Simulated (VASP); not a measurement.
# KVF3 (Pm-3m) in VASP: single point with r2SCAN

Aim: the single point of KVF3 with r2SCAN.

Everything below comes from runs of VASP 6.6.1. Logs are shortened: lines on timing, memory, paths and dates and some standing lists are left out, and cuts for length are marked.

## (1) The cell of the first run

The structure is cubic, space group Pm-3m (No. 221). Conventional cell: a = 4.129 Å, b = 4.129 Å, c = 4.129 Å, α = 90.00°, β = 90.00°, γ = 90.00°. Within 2.7 Å of V (site symmetry m-3m) lie 6 F at 2.06 Å. F (site symmetry 4/mmm) has 2 V at 2.06 Å within 2.7 Å. Within 3.8 Å of K (site symmetry m-3m) lie 12 F at 2.92 Å and 8 V at 3.58 Å.

## (2) Single point, r2SCAN, collinear spin, antiferromagnetic start

Input file POSCAR:

```
KVF3
1.0
    4.1290478300      4.1290478300      0.0000000000
    0.0000000000      4.1290478300      4.1290478300
    4.1290478300      0.0000000000      4.1290478300
V F K
2 6 2
Direct
    0.2500000000      0.2500000000      0.2500000000
    0.7500000000      0.7500000000      0.7500000000
    0.0000000000      0.5000000000      0.5000000000
    0.5000000000      0.0000000000      0.0000000000
    0.0000000000      0.5000000000      0.0000000000
    0.5000000000      0.0000000000      0.5000000000
    0.0000000000      0.0000000000      0.5000000000
    0.5000000000      0.5000000000      0.0000000000
    0.0000000000      0.0000000000      0.0000000000
    0.5000000000      0.5000000000      0.5000000000
```

Input file INCAR.step1:

```
PREC = Accurate
ENCUT = 520
ISMEAR = -1
SIGMA = 0.0344
LREAL = F
LASPH = T
NELM = 150
ISPIN = 2
MAGMOM = 2 -2 0 0 0 0 0 0 0 0
LMAXMIX = 4
NBANDS = 58
GGA = PE
ALGO = Normal
EDIFF = 1E-4
LWAVE = T
LCHARG = F
```

Input file INCAR.step2:

```
PREC = Accurate
ENCUT = 520
EDIFF = 1E-7
ISMEAR = -1
SIGMA = 0.0344
LREAL = F
LASPH = T
NELM = 150
ALGO = Normal
ISIF = 2
LWAVE = F
LCHARG = F
ISPIN = 2
MAGMOM = 2 -2 0 0 0 0 0 0 0 0
LORBIT = 11
LMAXMIX = 4
METAGGA = R2SCAN
LMIXTAU = T
NBANDS = 58
ISTART = 1
```

Input file KPOINTS:

```
regular mesh
0
Gamma
  5 5 5
```

Potentials or basis: VASP PAW PBE potentials, release 64 (V_sv, F, K_sv).

Command:

```
> cat potpaw_PBE.64/V_sv/POTCAR potpaw_PBE.64/F/POTCAR potpaw_PBE.64/K_sv/POTCAR > POTCAR
> cp INCAR.step1 INCAR
> mpirun -np 1 vasp_std > vasp.out
> cp INCAR.step2 INCAR
> mpirun -np 1 vasp_std > vasp.out
```

OUTCAR:

```text
PREC = Accurate
   ENCUT = 520
   EDIFF = 1E-7
   ISMEAR = -1
   LREAL = F
   LASPH = T
   NELM = 150
   ISIF = 2
   ISPIN = 2
   LORBIT = 11
   METAGGA = R2SCAN
   ISTART = 1

 ion  position               nearest neighbor table
   1  0.250  0.250  0.250-   3 2.06   4 2.06   5 2.06   6 2.06   7 2.06   8 2.06
   2  0.750  0.750  0.750-   3 2.06   4 2.06   5 2.06   6 2.06   7 2.06   8 2.06
   3  0.000  0.500  0.500-   1 2.06   2 2.06
   4  0.500  0.000  0.000-   1 2.06   2 2.06
   5  0.000  0.500  0.000-   1 2.06   2 2.06
   6  0.500  0.000  0.500-   1 2.06   2 2.06
   7  0.000  0.000  0.500-   1 2.06   2 2.06
   8  0.500  0.500  0.000-   1 2.06   2 2.06
   9  0.000  0.000  0.000-
  10  0.500  0.500  0.500-

  LATTYP: Found a face centered cubic cell.
 ALAT       =     8.2580956600

  Lattice vectors:

 A1 = (   4.1290478300,   4.1290478300,   0.0000000000)
 A2 = (   0.0000000000,   4.1290478300,   4.1290478300)
 A3 = (   4.1290478300,   0.0000000000,   4.1290478300)

Analysis of symmetry for initial positions (statically):
=====================================================================
 Subroutine PRICEL returns following result:

  LATTYP: Found a simple cubic cell.
 ALAT       =     4.1290478300
[... 12 lines left out ...]
 Subroutine GETGRP returns: Found 48 space group operations
 (whereof 48 operations were pure point group operations)
 out of a pool of 48 trial point group operations.

The static configuration has the point symmetry O_h .

Analysis of symmetry for dynamics (positions and initial velocities):
=====================================================================
 Subroutine PRICEL returns following result:

  LATTYP: Found a simple cubic cell.
 ALAT       =     4.1290478300
[... 12 lines left out ...]
 Subroutine GETGRP returns: Found 48 space group operations
 (whereof 48 operations were pure point group operations)
 out of a pool of 48 trial point group operations.

The dynamic configuration has the point symmetry O_h .

Analysis of structural, dynamic, and magnetic symmetry:
=====================================================================
 Subroutine PRICEL returns following result:

  LATTYP: Found a simple cubic cell.
 ALAT       =     4.1290478300
[... 12 lines left out ...]
 Subroutine GETGRP returns: Found 48 space group operations
 (whereof 48 operations were pure point group operations)
 out of a pool of 48 trial point group operations.

The overall configuration has the point symmetry O_h .

 Subroutine INISYM returns: Found 48 space group operations
 (whereof 48 operations are pure point group operations),
 and found     2 'primitive' translations

----------------------------------------------------------------------------------------

                                     Primitive cell

  volume of cell :      70.3963

  direct lattice vectors                    reciprocal lattice vectors
     0.000000000  0.000000000 -4.129047830     0.000000000  0.000000000 -0.242186587
     0.000000000  4.129047830  0.000000000     0.000000000  0.242186587  0.000000000
     4.129047830  0.000000000  0.000000000     0.242186587  0.000000000  0.000000000

  length of vectors
     4.129047830  4.129047830  4.129047830     0.242186587  0.242186587  0.242186587

  position of ions in fractional coordinates (direct lattice)
     0.500000000  0.500000000  0.500000000
     0.000000000  0.500000000  0.500000000
     0.500000000  0.500000000  0.000000000
     0.500000000  0.000000000  0.500000000
     0.000000000  0.000000000  0.000000000

  ion indices of the primitive-cell ions
   primitive index   ion index
                 1           1
                 2           3
                 3           5
                 4           7
                 5           9

----------------------------------------------------------------------------------------

 KPOINTS: regular mesh

Automatic generation of k-mesh.
 Grid dimensions read from file:
 generate k-points for:    5    5    5

[... 35 lines left out ...]
   ions per type =               2   6   2
   NGX,Y,Z   is equivalent  to a cutoff of  13.67, 13.67, 13.67 a.u.
   NGXF,Y,Z  is equivalent  to a cutoff of  27.33, 27.33, 27.33 a.u.
 SYSTEM =  unknown system
   PREC   = accura    normal or accurate (medium, high low for compatibility)
   ISTART =      1    job   : 0-new  1-cont  2-samecut
   ICHARG =      0    charge: 1-file 2-atom 10-const
   ISPIN  =      2    spin polarized calculation?
   LNONCOLLINEAR =      F non collinear calculations
   LSORBIT =      F    spin-orbit coupling
   LASPH  =      T    aspherical Exc in radial PAW
   ENCUT  =  520.0 eV  38.22 Ry    6.18 a.u.  10.86 10.86 10.86*2*pi/ulx,y,z
   NELM   =    150;   NELMIN=  2; NELMDL=  0     # of ELM steps
   EDIFF  = 0.1E-06   stopping-criterion for ELM
   LREAL  =      F    real-space projection
   EDIFFG = 0.1E-05   stopping-criterion for IOM
   NSW    =      0    number of steps for IOM
   IBRION =     -1    ionic relax: 0-MD 1-quasi-New 2-CG
   NFREE  =      0    steps in history (QN), initial steepest desc. (CG)
   ISIF   =      2    stress and relaxation
   ISYM   =      2    0-nonsym 1-usesym 2-fastsym
   POTIM  = 0.5000    time-step for ionic-motion
   TEBEG  =    0.0;   TEEND  =   0.0 temperature during run
   PSTRESS=    0.0 pullay stress
   NELECT =      86.0000    total number of electrons
   NUPDOWN=      -1.0000    fix difference up-down
   EMIN   =  10.00;   EMAX   =-10.00  energy-range for DOS
   EFERMI =   0.00;   METHOD = LEGACY
   ISMEAR =    -1;   SIGMA  =   0.03  broadening in eV -4-tet -1-fermi 0-gaus
   EFERMI_NEDOS =   21; number of points for ismear=-14 and -15
   IALGO  =     38    algorithm
   IMIX   =      4    mixing-type and parameters
     AMIX     =   0.40;   BMIX     =  1.00
     AMIX_MAG =   1.60;   BMIX_MAG =  1.00
  volume/ion in A,a.u.               =      14.08        95.01
  Fermi-wavevector in a.u.,A,eV,Ry     =   1.389039  2.624903 26.251475  1.929429
  Thomas-Fermi vector in A             =   2.513108
   LORBIT       =     11    0 simple, 1 ext, 2 COOP (PROOUT), +10 PAW based schemes
   METAGGA = R2SCAN    functional components
   LHFCALC =     F    Hartree Fock is set to
   AEXX    =    0.0000 exact exchange contribution
   IVDW    =     0    specifies the selected vdW correction
   LEPSILON=     F    determine dielectric tensor
   LRPA    =     F    only Hartree local field effects (RPA)
 spin polarized calculation
  energy-cutoff  :      520.00
  volume of cell :      140.79
 maximum number of plane-waves:      3816
 NGX is ok and might be reduce to    48
   NGX = 21   NGY = 21   NGZ = 21

 number of electron      86.0000008 magnetization       0.0000000

 Free energy of the ion-electron system (eV)
  ---------------------------------------------------
  ext. energy  EPLUGINS =         0.00000000
  ---------------------------------------------------
  free energy    TOTEN  =       -89.79736836 eV

  energy without entropy =      -89.79736836  energy(sigma->0) =      -89.79736836

 E-fermi :   4.8205     XC(G=0): -10.2588

 val. band max:        3.7839435610   @ k =  -0.4000   0.4000   0.0000
 cond. band min:       6.0489704944   @ k =   0.0000   0.0000   0.0000
 fundamental gap:      2.2650269334
 Fermi energy:         4.8204796396

 spin component 1

 k-point     1 :       0.0000    0.0000    0.0000
  band No.  band energies     occupation
      1     -63.0286      1.00000
      2     -59.9032      1.00000
      3     -35.9618      1.00000
      4     -35.9617      1.00000
      5     -35.9614      1.00000
      6     -32.7908      1.00000
[... 569 lines left out ...]
     54       9.9528      0.00000
     55      10.1241      0.00000
 Fermi energy:         4.8204796396

 spin component 2

 k-point     1 :       0.0000    0.0000    0.0000
  band No.  band energies     occupation
      1     -63.0286      1.00000
      2     -59.9032      1.00000
      3     -35.9618      1.00000
      4     -35.9617      1.00000
      5     -35.9614      1.00000
      6     -32.7908      1.00000
[... 569 lines left out ...]
     54       9.9528      0.00000
     55      10.1241      0.00000
 [bands above 55 left out]

------------------------ aborting loop because EDIFF is reached ----------------------------------------

  FORCE on cell =-STRESS in cart. coord.  units (eV):
  Direction    XX          YY          ZZ          XY          YZ          ZX
  --------------------------------------------------------------------------------------
  -------------------------------------------------------------------------------------
  Total       -0.2684049     -0.2684049     -0.2684049      0.0000000     -0.0000000      0.0000000
  in kB       -3.0543676     -3.0543676     -3.0543676      0.0000000     -0.0000000      0.0000000
  external PRESSURE =      -3.0543676 kB  Pullay stress =       0.0000000 kB

 VOLUME and BASIS-vectors are now :
 -----------------------------------------------------------------------------
  energy-cutoff  :      520.00
  volume of cell :      140.79
      direct lattice vectors                 reciprocal lattice vectors
     4.129047830  4.129047830  0.000000000     0.121093293  0.121093293 -0.121093293
     0.000000000  4.129047830  4.129047830    -0.121093293  0.121093293  0.121093293
     4.129047830  0.000000000  4.129047830     0.121093293 -0.121093293  0.121093293

 POSITION                                       TOTAL-FORCE (eV/Angst)
 -----------------------------------------------------------------------------------
      2.06452      2.06452      2.06452         0.000000      0.000000      0.000000
      6.19357      6.19357      6.19357        -0.000000     -0.000000     -0.000000
      2.06452      2.06452      4.12905        -0.000000      0.000000     -0.000000
      2.06452      2.06452      0.00000        -0.000000      0.000000      0.000000
      0.00000      2.06452      2.06452         0.000000     -0.000000      0.000000
      4.12905      2.06452      2.06452        -0.000000     -0.000000      0.000000
      2.06452      0.00000      2.06452         0.000000     -0.000000     -0.000000
      2.06452      4.12905      2.06452         0.000000     -0.000000     -0.000000
      0.00000      0.00000      0.00000        -0.000000      0.000000      0.000000
      4.12905      4.12905      4.12905        -0.000000     -0.000000     -0.000000
 -----------------------------------------------------------------------------------
    total drift:                                0.000000      0.000000      0.000000

  FREE ENERGIE OF THE ION-ELECTRON SYSTEM (eV)
  ---------------------------------------------------
  free  energy   TOTEN  =       -89.7973683595 eV

  energy  without entropy=      -89.7973683595  energy(sigma->0) =      -89.79736836

 total charge

# of ion       s       p       d       tot
------------------------------------------
    1        2.123   6.115   3.134  11.372
    2        2.123   6.115   3.134  11.372
    3        1.734   4.409   0.000   6.143
    4        1.734   4.409   0.000   6.143
    5        1.734   4.409   0.000   6.143
    6        1.734   4.409   0.000   6.143
    7        1.734   4.409   0.000   6.143
    8        1.734   4.409   0.000   6.143
    9        1.954   5.677   0.020   7.652
   10        1.954   5.677   0.020   7.652
--------------------------------------------------
tot         18.558  50.039   6.308  74.906

 magnetization (x)

# of ion       s       p       d       tot
------------------------------------------
    1        0.015   0.012   2.653   2.680
    2       -0.015  -0.012  -2.653  -2.680
    3        0.000   0.000   0.000   0.000
    4        0.000   0.000   0.000   0.000
    5        0.000   0.000   0.000   0.000
    6        0.000   0.000   0.000   0.000
    7        0.000   0.000   0.000   0.000
    8        0.000   0.000   0.000   0.000
    9        0.000   0.000   0.000   0.000
   10        0.000   0.000   0.000   0.000
--------------------------------------------------
tot          0.000   0.000  -0.000  -0.000
```

It took 19 min on 1 thread of Intel Xeon 8259CL, shared host; peak memory 0.52 GiB.

Results:

```
Free energy                                           : -89.7974 eV
Pressure                                              : -0.3 GPa
Band gap on the k mesh                                : 2.27 eV
Net moment                                            : 0.00 μB per cell
Site moments                                          : V +2.68, -2.68; F +0.00; K +0.00 μB
Valence electrons inside the program's atomic spheres : V 11.37; F 6.14; K 7.65
```

Caveat: the PAW data sets were made with another functional, which shifts forces and pressure a little; an odd mesh through Γ misses points on the zone boundary, where band edges can lie.
